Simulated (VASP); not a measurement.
# Al15GeO24 (a cell with a defect) (Corundum) in VASP: single point with PBE

Aim: the single point of Al15GeO24 (a cell with a defect) (Corundum) with PBE.

Everything below comes from runs of VASP 6.6.1. Logs are shortened: lines on timing, memory, paths and dates and some standing lists are left out, and cuts for length are marked.

## (1) The cell of the first run

The cell holds a defect, 40 atoms: a = 6.999 Å, b = 6.999 Å, c = 6.999 Å, α = 85.72°, β = 85.72°, γ = 85.72°.

## (2) Single point, PBE, collinear spin, ferromagnetic start

INCAR reads:

```
PREC     = Accurate       # precision mode
ENCUT    = 520            # plane-wave cutoff, eV
EDIFF    = 1E-7           # SCF threshold, eV
ISMEAR   = -1             # smearing method
SIGMA    = 0.01           # smearing width, eV
LREAL    = Auto         
LASPH    = True           # aspherical terms in the spheres
NELM     = 150            # most SCF steps
ALGO     = Normal         # electronic algorithm
ISIF     = 2              # what is computed and relaxed
LWAVE    = False          # write WAVECAR
LCHARG   = False          # write CHGCAR
ISPIN    = 2              # spin polarisation
MAGMOM   = 1 0 0 0 0 0 0 0 0 0 0 0 0 0 0 0 0 0 0 0 0 0 0 0 0 0 0 0 0 0 0 0 0 0 0 0 0 0 0 0 # initial moments
LORBIT   = 11             # projections on sites
GGA      = PE             # functional
NBANDS   = 132            # bands
```

KPOINTS reads:

```
Automatic mesh
0
Gamma
  3 3 3
```

POSCAR reads:

```
Al15GeO24
1.0
   -4.7605000000     -2.7484759565      4.3318666667
    4.7605000000     -2.7484759565      4.3318666667
    0.0000000000      5.4969519129      4.3318666667
Ge Al O
1 15 24
Direct
    0.3521600000      0.3521600000      0.3521600000
    0.8521600000      0.8521600000      0.3521600000
    0.8521600000      0.3521600000      0.8521600000
    0.3521600000      0.8521600000      0.8521600000
    0.1478400000      0.1478400000      0.1478400000
    0.6478400000      0.6478400000      0.1478400000
    0.6478400000      0.1478400000      0.6478400000
    0.1478400000      0.6478400000      0.6478400000
    0.6478400000      0.6478400000      0.6478400000
    0.1478400000      0.1478400000      0.6478400000
    0.1478400000      0.6478400000      0.1478400000
    0.6478400000      0.1478400000      0.1478400000
    0.8521600000      0.8521600000      0.8521600000
    0.3521600000      0.3521600000      0.8521600000
    0.3521600000      0.8521600000      0.3521600000
    0.8521600000      0.3521600000      0.3521600000
    0.5966600000      0.4033400000      0.7500000000
    0.0966600000      0.9033400000      0.7500000000
    0.0966600000      0.4033400000      0.2500000000
    0.5966600000      0.9033400000      0.2500000000
    0.7500000000      0.5966600000      0.4033400000
    0.2500000000      0.0966600000      0.4033400000
    0.2500000000      0.5966600000      0.9033400000
    0.7500000000      0.0966600000      0.9033400000
    0.4033400000      0.7500000000      0.5966600000
    0.9033400000      0.2500000000      0.5966600000
    0.9033400000      0.7500000000      0.0966600000
    0.4033400000      0.2500000000      0.0966600000
    0.4033400000      0.5966600000      0.2500000000
    0.9033400000      0.0966600000      0.2500000000
    0.9033400000      0.5966600000      0.7500000000
    0.4033400000      0.0966600000      0.7500000000
    0.2500000000      0.4033400000      0.5966600000
    0.7500000000      0.9033400000      0.5966600000
    0.7500000000      0.4033400000      0.0966600000
    0.2500000000      0.9033400000      0.0966600000
    0.5966600000      0.2500000000      0.4033400000
    0.0966600000      0.7500000000      0.4033400000
    0.0966600000      0.2500000000      0.9033400000
    0.5966600000      0.7500000000      0.9033400000
```

Potentials or basis: VASP PAW PBE potentials, release 64 (Ge_d, Al, O).

Run with:

```console
$ cat potpaw_PBE.64/Ge_d/POTCAR potpaw_PBE.64/Al/POTCAR potpaw_PBE.64/O/POTCAR > POTCAR
$ mpirun -np 1 vasp_std > vasp.out
```

OUTCAR:

```text
PREC = Accurate
   ENCUT = 520
   EDIFF = 1E-7
   ISMEAR = -1
   LREAL = Auto
   LASPH = True
   NELM = 150
   ISIF = 2
   ISPIN = 2
   LORBIT = 11
   GGA = PE

 ion  position               nearest neighbor table
   1  0.352  0.352  0.352-  33 1.85  37 1.85  29 1.85  28 1.97  19 1.97  22 1.97   5 2.66  10 2.79
                            11 2.79  12 2.79
   2  0.852  0.852  0.352-  34 1.85  38 1.85  30 1.85  27 1.97  20 1.97  21 1.97   6 2.66   9 2.79
                            11 2.79  12 2.79   8 3.22   7 3.22   5 3.22
   3  0.852  0.352  0.852-  35 1.85  39 1.85  31 1.85  26 1.97  17 1.97  24 1.97   7 2.66  12 2.79
                            10 2.79   9 2.79   5 3.22   6 3.22   8 3.22
   4  0.352  0.852  0.852-  36 1.85  40 1.85  32 1.85  25 1.97  18 1.97  23 1.97   8 2.66  11 2.79
                            10 2.79   9 2.79   5 3.22   6 3.22   7 3.22
   5  0.148  0.148  0.148-  39 1.85  36 1.85  30 1.85  22 1.97  19 1.97  28 1.97   1 2.66  14 2.79
                            15 2.79  16 2.79   4 3.22   3 3.22   2 3.22
   6  0.648  0.648  0.148-  40 1.85  35 1.85  29 1.85  21 1.97  20 1.97  27 1.97   2 2.66  13 2.79
                            15 2.79  16 2.79   4 3.22   3 3.22
   7  0.648  0.148  0.648-  37 1.85  34 1.85  32 1.85  24 1.97  17 1.97  26 1.97   3 2.66  16 2.79
                            14 2.79  13 2.79   2 3.22   4 3.22
   8  0.148  0.648  0.648-  38 1.85  33 1.85  31 1.85  23 1.97  18 1.97  25 1.97   4 2.66  15 2.79
                            14 2.79  13 2.79   2 3.22   3 3.22
   9  0.648  0.648  0.648-  21 1.85  25 1.85  17 1.85  40 1.97  31 1.97  34 1.97  13 2.66   2 2.79
[... 37 lines left out ...]
  39  0.097  0.250  0.903-   5 1.85   3 1.85  10 1.97  14 1.97
  40  0.597  0.750  0.903-   6 1.85   4 1.85   9 1.97  13 1.97

  LATTYP: Found a trigonal (rhomboedric) cell.
 ALAT       =     6.9986819582
 COS(alpha) =     0.0746572682

  Lattice vectors:

 A1 = (  -4.7605000000,  -2.7484759565,   4.3318666667)
 A2 = (   4.7605000000,  -2.7484759565,   4.3318666667)
 A3 = (   0.0000000000,   5.4969519129,   4.3318666667)

Analysis of symmetry for initial positions (statically):
=====================================================================
 Subroutine PRICEL returns:
 Original cell was already a primitive cell.

 Routine SETGRP: Setting up the symmetry group for a
 trigonal (rhombohedral) supercell.

 Subroutine GETGRP returns: Found  3 space group operations
 (whereof  3 operations were pure point group operations)
 out of a pool of 12 trial point group operations.

The static configuration has the point symmetry C_3 .

Analysis of symmetry for dynamics (positions and initial velocities):
=====================================================================
 Subroutine PRICEL returns:
 Original cell was already a primitive cell.

 Routine SETGRP: Setting up the symmetry group for a
 trigonal (rhombohedral) supercell.

 Subroutine GETGRP returns: Found  3 space group operations
 (whereof  3 operations were pure point group operations)
 out of a pool of 12 trial point group operations.

The dynamic configuration has the point symmetry C_3 .

Analysis of structural, dynamic, and magnetic symmetry:
=====================================================================
 Subroutine PRICEL returns:
 Original cell was already a primitive cell.

 Routine SETGRP: Setting up the symmetry group for a
 trigonal (rhombohedral) supercell.

 Subroutine GETGRP returns: Found  3 space group operations
 (whereof  3 operations were pure point group operations)
 out of a pool of 12 trial point group operations.

The overall configuration has the point symmetry C_3 .

 Subroutine INISYM returns: Found  3 space group operations
 (whereof  3 operations are pure point group operations),
 and found     1 'primitive' translations

----------------------------------------------------------------------------------------

                                     Primitive cell

  volume of cell :     340.0720

  direct lattice vectors                    reciprocal lattice vectors
    -4.760500000 -2.748475957  4.331866667    -0.105030984 -0.060639667  0.076949121
     4.760500000 -2.748475957  4.331866667     0.105030984 -0.060639667  0.076949121
     0.000000000  5.496951913  4.331866667     0.000000000  0.121279334  0.076949121

  length of vectors
     6.998681958  6.998681958  6.998681958     0.143630930  0.143630930  0.143630930

  position of ions in fractional coordinates (direct lattice)
     0.352160000  0.352160000  0.352160000
     0.852160000  0.852160000  0.352160000
     0.852160000  0.352160000  0.852160000
     0.352160000  0.852160000  0.852160000
     0.147840000  0.147840000  0.147840000
[... 128 lines left out ...]
   LASPH  =      T    aspherical Exc in radial PAW
   ENCUT  =  520.0 eV  38.22 Ry    6.18 a.u.  13.01 13.01 13.01*2*pi/ulx,y,z
   NELM   =    150;   NELMIN=  2; NELMDL= -5     # of ELM steps
   EDIFF  = 0.1E-06   stopping-criterion for ELM
   LREAL  =      T    real-space projection
   EDIFFG = 0.1E-05   stopping-criterion for IOM
   NSW    =      0    number of steps for IOM
   IBRION =     -1    ionic relax: 0-MD 1-quasi-New 2-CG
   NFREE  =      0    steps in history (QN), initial steepest desc. (CG)
   ISIF   =      2    stress and relaxation
   ISYM   =      2    0-nonsym 1-usesym 2-fastsym
   POTIM  = 0.5000    time-step for ionic-motion
   TEBEG  =    0.0;   TEEND  =   0.0 temperature during run
   PSTRESS=    0.0 pullay stress
   NELECT =     203.0000    total number of electrons
   NUPDOWN=      -1.0000    fix difference up-down
   EMIN   =  10.00;   EMAX   =-10.00  energy-range for DOS
   EFERMI =   0.00;   METHOD = LEGACY
   ISMEAR =    -1;   SIGMA  =   0.01  broadening in eV -4-tet -1-fermi 0-gaus
   EFERMI_NEDOS =   21; number of points for ismear=-14 and -15
   IALGO  =     38    algorithm
   IMIX   =      4    mixing-type and parameters
     AMIX     =   0.40;   BMIX     =  1.00
     AMIX_MAG =   1.60;   BMIX_MAG =  1.00
  volume/ion in A,a.u.               =       8.50        57.37
  Fermi-wavevector in a.u.,A,eV,Ry     =   1.378425  2.604846 25.851835  1.900056
  Thomas-Fermi vector in A             =   2.503488
   LORBIT       =     11    0 simple, 1 ext, 2 COOP (PROOUT), +10 PAW based schemes
   GGA     = PE    functional components
   LHFCALC =     F    Hartree Fock is set to
   AEXX    =    0.0000 exact exchange contribution
   IVDW    =     0    specifies the selected vdW correction
   LEPSILON=     F    determine dielectric tensor
   LRPA    =     F    only Hartree local field effects (RPA)
 spin polarized calculation
  energy-cutoff  :      520.00
  volume of cell :      340.07
 maximum number of plane-waves:      9172
 NGX is ok and might be reduce to    54
   NGX = 27   NGY = 27   NGZ = 27

 number of electron     202.9999938 magnetization       0.9253956

 Free energy of the ion-electron system (eV)
  ---------------------------------------------------
  ext. energy  EPLUGINS =         0.00000000
  ---------------------------------------------------
  free energy    TOTEN  =      -292.19205037 eV

  energy without entropy =     -292.19102733  energy(sigma->0) =     -292.19153885

 E-fermi :  12.2579     XC(G=0): -11.7773

 val. band max:       12.2417332147   @ k =  -0.3333   0.3333   0.3333
 cond. band min:      12.3419567066   @ k =   0.3333   0.0000   0.0000
 fundamental gap:      0.1002234918
 Fermi energy:        12.2578917541

 spin component 1

 k-point     1 :       0.0000    0.0000    0.0000
  band No.  band energies     occupation
      1     -15.7489      1.00000
      2     -15.7489      1.00000
      3     -15.5159      1.00000
      4     -15.4852      1.00000
      5     -15.4852      1.00000
      6     -13.2354      1.00000
[... 685 lines left out ...]
    112      16.0946      0.00000
    113      16.1687      0.00000
 Fermi energy:        12.2578917541

 spin component 2

 k-point     1 :       0.0000    0.0000    0.0000
  band No.  band energies     occupation
      1     -15.6265      1.00000
      2     -15.6265      1.00000
      3     -15.3747      1.00000
      4     -15.3485      1.00000
      5     -15.3485      1.00000
      6     -13.1810      1.00000
[... 685 lines left out ...]
    112      16.1177      0.00000
    113      16.1985      0.00000
 [bands above 113 left out]

------------------------ aborting loop because EDIFF is reached ----------------------------------------

  FORCE on cell =-STRESS in cart. coord.  units (eV):
  Direction    XX          YY          ZZ          XY          YZ          ZX
  --------------------------------------------------------------------------------------
  -------------------------------------------------------------------------------------
  Total       29.8793986     29.8793986     27.3869541      0.0000001     -0.0000000     -0.0000000
  in kB      140.7704803    140.7704803    129.0278540      0.0000006     -0.0000000     -0.0000000
  external PRESSURE =     136.8562715 kB  Pullay stress =       0.0000000 kB

 VOLUME and BASIS-vectors are now :
 -----------------------------------------------------------------------------
  energy-cutoff  :      520.00
  volume of cell :      340.07
      direct lattice vectors                 reciprocal lattice vectors
    -4.760500000 -2.748475957  4.331866667    -0.105030984 -0.060639667  0.076949121
     4.760500000 -2.748475957  4.331866667     0.105030984 -0.060639667  0.076949121
     0.000000000  5.496951913  4.331866667     0.000000000  0.121279334  0.076949121

 POSITION                                       TOTAL-FORCE (eV/Angst)
 -----------------------------------------------------------------------------------
      0.00000     -0.00000      4.57653         0.000000     -0.000000      0.937922
      0.00000     -2.74848      8.90840         0.018071     -0.002379     -0.005581
     -2.38025      1.37424      8.90840        -0.011096     -0.014460     -0.005581
      2.38025      1.37424      8.90840        -0.006975      0.016839     -0.005581
      0.00000     -0.00000      1.92127         0.000000      0.000000     -0.282042
      0.00000     -2.74848      6.25314        -0.034313     -0.181881      0.121765
[... 32 lines left out ...]
      0.72998      4.01283      5.41483        -0.034763      0.015559      0.015003
      0.72998      1.26435      9.74670        -0.019259     -0.040564     -0.013502
 -----------------------------------------------------------------------------------
    total drift:                                0.000000     -0.000001     -0.000720

  FREE ENERGIE OF THE ION-ELECTRON SYSTEM (eV)
  ---------------------------------------------------
  free  energy   TOTEN  =      -292.1920503735 eV

  energy  without entropy=     -292.1910273313  energy(sigma->0) =     -292.19153885

 total charge

# of ion       s       p       d       tot
------------------------------------------
    1        1.184   1.089  10.416  12.689
    2        0.312   0.402   0.000   0.715
    3        0.312   0.402   0.000   0.715
    4        0.312   0.402   0.000   0.715
    5        0.313   0.402   0.000   0.716
    6        0.313   0.403   0.000   0.716
[... 32 lines left out ...]
   39        1.549   3.644   0.000   5.193
   40        1.549   3.645   0.000   5.194
--------------------------------------------------
tot         43.149  94.509  10.416 148.074

 magnetization (x)

# of ion       s       p       d       tot
------------------------------------------
    1        0.317   0.012   0.003   0.333
    2        0.000   0.000   0.000   0.001
    3        0.000   0.000   0.000   0.001
    4        0.000   0.000   0.000   0.001
    5        0.001   0.000   0.000   0.001
    6        0.002   0.001   0.000   0.003
[... 32 lines left out ...]
   39        0.002   0.003   0.000   0.005
   40        0.001   0.001   0.000   0.002
--------------------------------------------------
tot          0.446   0.308   0.003   0.757
```

It took 41 min on 1 thread of AMD EPYC 7R13, shared host; peak memory 0.69 GiB.

What came out:

| Property | Result |
| --- | --- |
| Free energy | -292.1921 eV |
| Pressure | 13.7 GPa |
| Largest force | 2.954 eV/Å |
| Net moment | 0.93 μB per cell |
| Site moments | Ge +0.33; Al +0.00, +0.01; O +0.00, +0.05, +0.07, +0.01 μB |
| Valence electrons inside the program's atomic spheres | Ge 12.69; Al 0.71, 0.72; O 5.19 |

Forces in eV/Å, atoms in the order of the input:
```
Ge   0.000  0.000  0.938
Al   0.018 -0.002 -0.006
Al  -0.011 -0.014 -0.006
Al  -0.007  0.017 -0.006
Al   0.000  0.000 -0.282
Al  -0.034 -0.182  0.122
Al  -0.140  0.121  0.122
Al   0.175  0.061  0.122
Al   0.000  0.000  0.080
Al  -0.027  0.290 -0.050
Al   0.265 -0.121 -0.050
Al  -0.238 -0.169 -0.050
Al   0.000  0.000 -0.021
Al   0.002  0.002  0.014
Al   0.001 -0.003  0.014
Al  -0.003  0.000  0.014
O   -0.016 -0.030 -0.046
O   -0.038 -0.001  0.007
O    1.546 -0.051 -1.497
O    0.033 -0.016  0.086
O    0.034  0.001 -0.046
O   -0.728  1.364 -1.497
O   -0.002  0.036  0.086
O    0.020 -0.032  0.007
O   -0.018  0.029 -0.046
O   -0.031 -0.020  0.086
O    0.018  0.034  0.007
O   -0.817 -1.313 -1.497
O    1.506 -2.235  1.209
O    0.004 -0.038  0.015
O    0.045  0.004 -0.014
O    0.046 -0.107 -0.077
O    1.182  2.422  1.209
O   -0.025  0.037 -0.014
O    0.069  0.093 -0.077
O    0.031  0.022  0.015
O   -2.689 -0.187  1.209
O   -0.116  0.013 -0.077
O   -0.035  0.016  0.015
O   -0.019 -0.041 -0.014
```

Stress tensor (GPa, compression positive):
```
14.08  0.00  0.00
 0.00 14.08  0.00
 0.00  0.00 12.90
```
